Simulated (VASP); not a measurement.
Input of a VASP 6.6.1 run:

File POSCAR:

```
YSc
1.0
    3.6257708043      0.0000000000      0.0000000000
   -1.8128854021      3.1400096248      0.0000000000
    0.0000000000      0.0000000000      5.5662397066
Y Sc
1 1
Direct
    0.0000000000      0.0000000000      0.0000000000
    0.3333333333      0.6666666667      0.5000000000
```

File INCAR.step1:

```
ALGO = Normal
EDIFF = 1E-4
ENCUT = 520
GGA = PE
ISMEAR = 0
LASPH = True
LCHARG = False
LREAL = False
LWAVE = True
NBANDS = 18
NELM = 100
PREC = Accurate
SIGMA = 0.15
```

Contents of INCAR.step2:

```
ALGO = Normal
EDIFF = 1E-6
ENCUT = 520
ISIF = 2
ISMEAR = 0
ISTART = 1
LASPH = True
LCHARG = False
LMIXTAU = True
LREAL = False
LWAVE = False
METAGGA = R2SCAN
NBANDS = 18
NELM = 100
PREC = Accurate
SIGMA = 0.15
```

KPOINTS

```
k-points
0
Gamma
  15 15 10
```

Potentials or basis: VASP PAW PBE potentials, release 64 (Y_sv, Sc_sv).

Launch:

```sh
$ cat potpaw_PBE.64/Y_sv/POTCAR potpaw_PBE.64/Sc_sv/POTCAR > POTCAR
$ cp INCAR.step1 INCAR
$ mpirun -np 1 vasp_std > vasp.out
$ cp INCAR.step2 INCAR
$ mpirun -np 1 vasp_std > vasp.out
```

(1) What does it give for the pressure?

(2) What does it give for the band gap on the k mesh?

Results:

(1) -3.3 GPa.

(2) zero (bands 11 and 12 overlap by 1.43 eV).

Caveat: the cell differs from its parent crystal (strain +0.030 along x and y, +0.030 along z); the cell stands under tension; the PAW data sets were made with another functional, which shifts forces and pressure a little.

The r2SCAN single point behind this (2 atoms in its input) took 4.7 min on one MPI rank of Intel Xeon 6975P-C (Granite Rapids). The host was shared with other jobs, which can slow a run.
